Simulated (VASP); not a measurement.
# Zr3Au (Pm-3n) in VASP: a series of runs

Runs on Zr3Au. Level: PBEsol. Tasks: single point, relaxation of volume and atoms at fixed shape.

Program: VASP 6.6.1. These are calculated values, not measurements. Logs are shortened: lines on timing, memory, paths and dates and some standing lists are left out, and cuts for length are marked.

## (1) The cell of the first run

Symmetry: Pm-3n, No. 223, cubic system. The conventional cell has a = 5.448 Å, b = 5.448 Å, c = 5.448 Å, α = 90.00°, β = 90.00°, γ = 90.00°. Zr (site symmetry -4m2) has 10 Zr at 2.72 to 3.34 Å and 4 Au at 3.05 Å within 3.6 Å. Within 4.0 Å of Au (site symmetry m-3) lie 12 Zr at 3.05 Å.

## (2) Single point, PBEsol

INCAR reads:

```
ALGO     = Normal         # electronic algorithm
EDIFF    = 1E-6           # SCF threshold, eV
ENCUT    = 520            # plane-wave cutoff, eV
GGA      = PS             # functional
ISIF     = 2              # what is computed and relaxed
ISMEAR   = 0              # smearing method
LASPH    = True           # aspherical terms in the spheres
LCHARG   = True           # write CHGCAR
LELF     = True           # ELF
LREAL    = False          # projectors in reciprocal space
LVHAR    = True         
LWAVE    = False          # write WAVECAR
NBANDS   = 57             # bands
NELM     = 60             # most SCF steps
PREC     = Accurate       # precision mode
SIGMA    = 0.1            # smearing width, eV
```

KPOINTS reads:

```
k-points
0
Gamma
  5 5 5
```

POSCAR reads:

```
Zr3Au
1.0
    5.4475848987      0.0000000000      0.0000000000
    0.0000000000      5.4475848987      0.0000000000
    0.0000000000      0.0000000000      5.4475848987
Zr Au
6 2
Direct
    0.2500000000      0.0000000000      0.5000000000
    0.5000000000      0.7500000000      0.0000000000
    0.7500000000      0.0000000000      0.5000000000
    0.5000000000      0.2500000000      0.0000000000
    0.0000000000      0.5000000000      0.7500000000
    0.0000000000      0.5000000000      0.2500000000
    0.0000000000      0.0000000000      0.0000000000
    0.5000000000      0.5000000000      0.5000000000
```

Potentials or basis: VASP PAW PBE potentials, release 64 (Zr_sv, Au).

On the command line:

```
> cat potpaw_PBE.64/Zr_sv/POTCAR potpaw_PBE.64/Au/POTCAR > POTCAR
> mpirun -np 1 vasp_std > vasp.out
```

OUTCAR:

```text
EDIFF = 1E-6
   ENCUT = 520
   GGA = PS
   ISIF = 2
   ISMEAR = 0
   LASPH = True
   LREAL = False
   NELM = 60
   PREC = Accurate

 ion  position               nearest neighbor table
   1  0.250  0.000  0.500-   3 2.72   3 2.72   8 3.05   7 3.05   8 3.05   7 3.05   4 3.34   2 3.34
                             4 3.34   2 3.34   5 3.34   6 3.34   6 3.34   5 3.34
   2  0.500  0.750  0.000-   4 2.72   4 2.72   8 3.05   8 3.05   7 3.05   7 3.05   3 3.34   3 3.34
                             1 3.34   1 3.34   6 3.34   5 3.34   6 3.34   5 3.34
   3  0.750  0.000  0.500-   1 2.72   1 2.72   8 3.05   7 3.05   8 3.05   7 3.05   4 3.34   2 3.34
                             4 3.34   2 3.34   5 3.34   6 3.34   6 3.34   5 3.34
   4  0.500  0.250  0.000-   2 2.72   2 2.72   8 3.05   8 3.05   7 3.05   7 3.05   3 3.34   1 3.34
                             3 3.34   1 3.34   6 3.34   5 3.34   6 3.34   5 3.34
   5  0.000  0.500  0.750-   6 2.72   6 2.72   8 3.05   7 3.05   7 3.05   8 3.05   3 3.34   4 3.34
                             1 3.34   3 3.34   1 3.34   2 3.34   4 3.34   2 3.34
   6  0.000  0.500  0.250-   5 2.72   5 2.72   8 3.05   7 3.05   7 3.05   8 3.05   3 3.34   4 3.34
                             1 3.34   3 3.34   1 3.34   2 3.34   4 3.34   2 3.34
   7  0.000  0.000  0.000-   1 3.05   2 3.05   3 3.05   4 3.05   5 3.05   6 3.05   1 3.05   3 3.05
                             5 3.05   6 3.05   2 3.05   4 3.05
   8  0.500  0.500  0.500-   1 3.05   2 3.05   3 3.05   4 3.05   5 3.05   6 3.05   2 3.05   4 3.05
                             1 3.05   3 3.05   5 3.05   6 3.05

  LATTYP: Found a simple cubic cell.
 ALAT       =     5.4475848987

  Lattice vectors:

 A1 = (   5.4475848987,   0.0000000000,   0.0000000000)
 A2 = (   0.0000000000,   5.4475848987,   0.0000000000)
 A3 = (   0.0000000000,   0.0000000000,   5.4475848987)

Analysis of symmetry for initial positions (statically):
=====================================================================
 Subroutine PRICEL returns:
 Original cell was already a primitive cell.

 Routine SETGRP: Setting up the symmetry group for a
 simple cubic supercell.

 Subroutine GETGRP returns: Found 48 space group operations
 (whereof 24 operations were pure point group operations)
 out of a pool of 48 trial point group operations.

The static configuration has the point symmetry T_h .
 The point group associated with its full space group is O_h .

Analysis of symmetry for dynamics (positions and initial velocities):
=====================================================================
 Subroutine PRICEL returns:
 Original cell was already a primitive cell.

 Routine SETGRP: Setting up the symmetry group for a
 simple cubic supercell.

 Subroutine GETGRP returns: Found 48 space group operations
 (whereof 24 operations were pure point group operations)
 out of a pool of 48 trial point group operations.

The dynamic configuration has the point symmetry T_h .
 The point group associated with its full space group is O_h .

 Subroutine INISYM returns: Found 48 space group operations
 (whereof 24 operations are pure point group operations),
 and found     1 'primitive' translations

----------------------------------------------------------------------------------------

                                     Primitive cell

  volume of cell :     161.6635

  direct lattice vectors                    reciprocal lattice vectors
     5.447584899  0.000000000  0.000000000     0.183567584  0.000000000  0.000000000
     0.000000000  5.447584899  0.000000000     0.000000000  0.183567584  0.000000000
     0.000000000  0.000000000  5.447584899     0.000000000  0.000000000  0.183567584

  length of vectors
     5.447584899  5.447584899  5.447584899     0.183567584  0.183567584  0.183567584

  position of ions in fractional coordinates (direct lattice)
     0.250000000  0.000000000  0.500000000
     0.500000000  0.750000000  0.000000000
     0.750000000  0.000000000  0.500000000
     0.500000000  0.250000000  0.000000000
     0.000000000  0.500000000  0.750000000
     0.000000000  0.500000000  0.250000000
     0.000000000  0.000000000  0.000000000
     0.500000000  0.500000000  0.500000000

  ion indices of the primitive-cell ions
   primitive index   ion index
                 1           1
                 2           2
                 3           3
                 4           4
                 5           5
                 6           6
                 7           7
                 8           8

----------------------------------------------------------------------------------------

 KPOINTS: k-points

Automatic generation of k-mesh.
 Grid dimensions read from file:
 generate k-points for:    5    5    5

 Generating k-lattice:

  Cartesian coordinates                     Fractional coordinates (reciprocal lattice)
     0.036713517  0.000000000  0.000000000     0.200000000  0.000000000  0.000000000
     0.000000000  0.036713517  0.000000000     0.000000000  0.200000000  0.000000000
     0.000000000  0.000000000  0.036713517     0.000000000  0.000000000  0.200000000

  Length of vectors
     0.036713517  0.036713517  0.036713517

  Shift w.r.t. Gamma in fractional coordinates (k-lattice)
     0.000000000  0.000000000  0.000000000

 Subroutine IBZKPT returns following result:
 ===========================================

 Found     10 irreducible k-points:

 Following reciprocal coordinates:
            Coordinates               Weight
  0.000000  0.000000  0.000000      1.000000
  0.200000  0.000000  0.000000      6.000000
  0.400000  0.000000  0.000000      6.000000
  0.200000  0.200000  0.000000     12.000000
  0.400000  0.200000  0.000000     24.000000
  0.400000  0.400000  0.000000     12.000000
  0.200000  0.200000  0.200000      8.000000
  0.400000  0.200000  0.200000     24.000000
  0.400000  0.400000  0.200000     24.000000
  0.400000  0.400000  0.400000      8.000000
   k-points           NKPTS =     10   k-points in BZ     NKDIM =     10   number of bands    NBANDS=     57
   number of dos      NEDOS =    301   number of ions     NIONS =      8
   total plane-waves  NPLWV =  74088
   dimension x,y,z NGX =    42 NGY =   42 NGZ =   42
   dimension x,y,z NGXF=    84 NGYF=   84 NGZF=   84
   ions per type =               6   2
   NGX,Y,Z   is equivalent  to a cutoff of  12.82, 12.82, 12.82 a.u.
   NGXF,Y,Z  is equivalent  to a cutoff of  25.63, 25.63, 25.63 a.u.
 SYSTEM =  unknown system
   PREC   = accura    normal or accurate (medium, high low for compatibility)
   ISTART =      0    job   : 0-new  1-cont  2-samecut
   ICHARG =      2    charge: 1-file 2-atom 10-const
   ISPIN  =      1    spin polarized calculation?
   LNONCOLLINEAR =      F non collinear calculations
   LSORBIT =      F    spin-orbit coupling
   LASPH  =      T    aspherical Exc in radial PAW
   ENCUT  =  520.0 eV  38.22 Ry    6.18 a.u.  10.13 10.13 10.13*2*pi/ulx,y,z
   NELM   =     60;   NELMIN=  2; NELMDL= -5     # of ELM steps
   EDIFF  = 0.1E-05   stopping-criterion for ELM
   LREAL  =      F    real-space projection
   EDIFFG = 0.1E-04   stopping-criterion for IOM
   NSW    =      0    number of steps for IOM
   IBRION =     -1    ionic relax: 0-MD 1-quasi-New 2-CG
   NFREE  =      0    steps in history (QN), initial steepest desc. (CG)
   ISIF   =      2    stress and relaxation
   ISYM   =      2    0-nonsym 1-usesym 2-fastsym
   POTIM  = 0.5000    time-step for ionic-motion
   TEBEG  =    0.0;   TEEND  =   0.0 temperature during run
   PSTRESS=    0.0 pullay stress
   NELECT =      94.0000    total number of electrons
   NUPDOWN=      -1.0000    fix difference up-down
   EMIN   =  10.00;   EMAX   =-10.00  energy-range for DOS
   EFERMI =   0.00;   METHOD = LEGACY
   ISMEAR =     0;   SIGMA  =   0.10  broadening in eV -4-tet -1-fermi 0-gaus
   EFERMI_NEDOS =   21; number of points for ismear=-14 and -15
   IALGO  =     38    algorithm
   IMIX   =      4    mixing-type and parameters
     AMIX     =   0.40;   BMIX     =  1.00
     AMIX_MAG =   1.60;   BMIX_MAG =  1.00
  volume/ion in A,a.u.               =      20.21       136.37
  Fermi-wavevector in a.u.,A,eV,Ry     =   1.366407  2.582135 25.403007  1.867068
  Thomas-Fermi vector in A             =   2.492550
   LORBIT       =      0    0 simple, 1 ext, 2 COOP (PROOUT), +10 PAW based schemes
   GGA     = PS    functional components
   LHFCALC =     F    Hartree Fock is set to
   AEXX    =    0.0000 exact exchange contribution
   IVDW    =     0    specifies the selected vdW correction
   LEPSILON=     F    determine dielectric tensor
   LRPA    =     F    only Hartree local field effects (RPA)
 non-spin polarized calculation
 Gauss-broadening in eV      SIGMA  =   0.10
  energy-cutoff  :      520.00
  volume of cell :      161.66
 maximum number of plane-waves:      4385
 NGX is ok and might be reduce to    42
   NGX = 21   NGY = 21   NGZ = 21

 number of electron      93.9999998 magnetization

 Free energy of the ion-electron system (eV)
  ---------------------------------------------------
  ext. energy  EPLUGINS =         0.00000000
  ---------------------------------------------------
  free energy    TOTEN  =       -65.53769105 eV

  energy without entropy =      -65.49151534  energy(sigma->0) =      -65.51460319

 E-fermi :   9.5682     XC(G=0): -11.8861

 val. band max:        9.5295394017   @ k =   0.4000   0.2000   0.2000
 cond. band min:       9.5846539653   @ k =   0.4000   0.4000   0.2000
 fundamental gap:      0.0551145635
 Fermi energy:         9.5682027550

 k-point     1 :       0.0000    0.0000    0.0000
  band No.  band energies     occupation
      1     -38.7902      2.00000
      2     -38.7013      2.00000
      3     -38.7013      2.00000
      4     -38.4526      2.00000
      5     -38.4526      2.00000
      6     -38.4526      2.00000
[... 49 lines left out ...]
     56      13.1067      0.00000
     57      13.1067      0.00000

 k-point     2 :       0.2000    0.0000    0.0000
  band No.  band energies     occupation
      1     -38.7770      2.00000
      2     -38.7077      2.00000
      3     -38.6830      2.00000
      4     -38.4793      2.00000
      5     -38.4526      2.00000
      6     -38.4526      2.00000
[... 49 lines left out ...]
     56      13.0829      0.00000
     57      13.2014      0.00000

 k-point     3 :       0.4000    0.0000    0.0000
  band No.  band energies     occupation
      1     -38.7503      2.00000
      2     -38.7253      2.00000
      3     -38.6267      2.00000
      4     -38.5474      2.00000
      5     -38.4526      2.00000
      6     -38.4526      2.00000
[... 354 lines left out ...]
      1     -38.7071      2.00000
      2     -38.6526      2.00000
      3     -38.6228      2.00000
      4     -38.5576      2.00000
      5     -38.5408      2.00000
      6     -38.4799      2.00000
[... 49 lines left out ...]
     56      11.8222      0.00000
     57      12.3749      0.00000

 k-point    10 :       0.4000    0.4000    0.4000
  band No.  band energies     occupation
      1     -38.6490      2.00000
      2     -38.6316      2.00000
      3     -38.6316      2.00000
      4     -38.5534      2.00000
      5     -38.5534      2.00000
      6     -38.5445      2.00000
[... 49 lines left out ...]
     56      11.6812      0.00000
     57      12.2780      0.00000

------------------------ aborting loop because EDIFF is reached ----------------------------------------

  FORCE on cell =-STRESS in cart. coord.  units (eV):
  Direction    XX          YY          ZZ          XY          YZ          ZX
  --------------------------------------------------------------------------------------
  -------------------------------------------------------------------------------------
  Total       -0.0062944     -0.0062944     -0.0062944     -0.0000000     -0.0000000      0.0000000
  in kB       -0.0623808     -0.0623808     -0.0623808     -0.0000000     -0.0000000      0.0000000
  external PRESSURE =      -0.0623808 kB  Pullay stress =       0.0000000 kB

 VOLUME and BASIS-vectors are now :
 -----------------------------------------------------------------------------
  energy-cutoff  :      520.00
  volume of cell :      161.66
      direct lattice vectors                 reciprocal lattice vectors
     5.447584899  0.000000000  0.000000000     0.183567584  0.000000000  0.000000000
     0.000000000  5.447584899  0.000000000     0.000000000  0.183567584  0.000000000
     0.000000000  0.000000000  5.447584899     0.000000000  0.000000000  0.183567584

 POSITION                                       TOTAL-FORCE (eV/Angst)
 -----------------------------------------------------------------------------------
      1.36190      0.00000      2.72379        -0.000000     -0.000000     -0.000000
      2.72379      4.08569      0.00000        -0.000000     -0.000000     -0.000000
      4.08569      0.00000      2.72379         0.000000      0.000000     -0.000000
      2.72379      1.36190      0.00000         0.000000     -0.000000      0.000000
      0.00000      2.72379      4.08569        -0.000000     -0.000000      0.000000
      0.00000      2.72379      1.36190         0.000000      0.000000      0.000000
      0.00000      0.00000      0.00000         0.000000     -0.000000      0.000000
      2.72379      2.72379      2.72379         0.000000     -0.000000      0.000000
 -----------------------------------------------------------------------------------
    total drift:                                0.000000     -0.000000     -0.000000

  FREE ENERGIE OF THE ION-ELECTRON SYSTEM (eV)
  ---------------------------------------------------
  free  energy   TOTEN  =       -65.5376910466 eV

  energy  without entropy=      -65.4915153356  energy(sigma->0) =      -65.51460319
```

It took 2.5 min on 1 thread of Intel Xeon Platinum 8175M at 2.50GHz (Skylake/Cascade Lake), shared host; peak memory 0.28 GiB.

Results:

```yaml
Free_energy: -65.5377 eV
Pressure: 0.0 GPa
Band_gap_on_the_k_mesh: zero (bands 47 and 48 overlap by 0.64 eV)
```

Caveat: the PAW data sets were made with another functional, which shifts forces and pressure a little; spin-orbit coupling is left out, which moves the levels of the heavy elements.

[end of part 1 of 2]
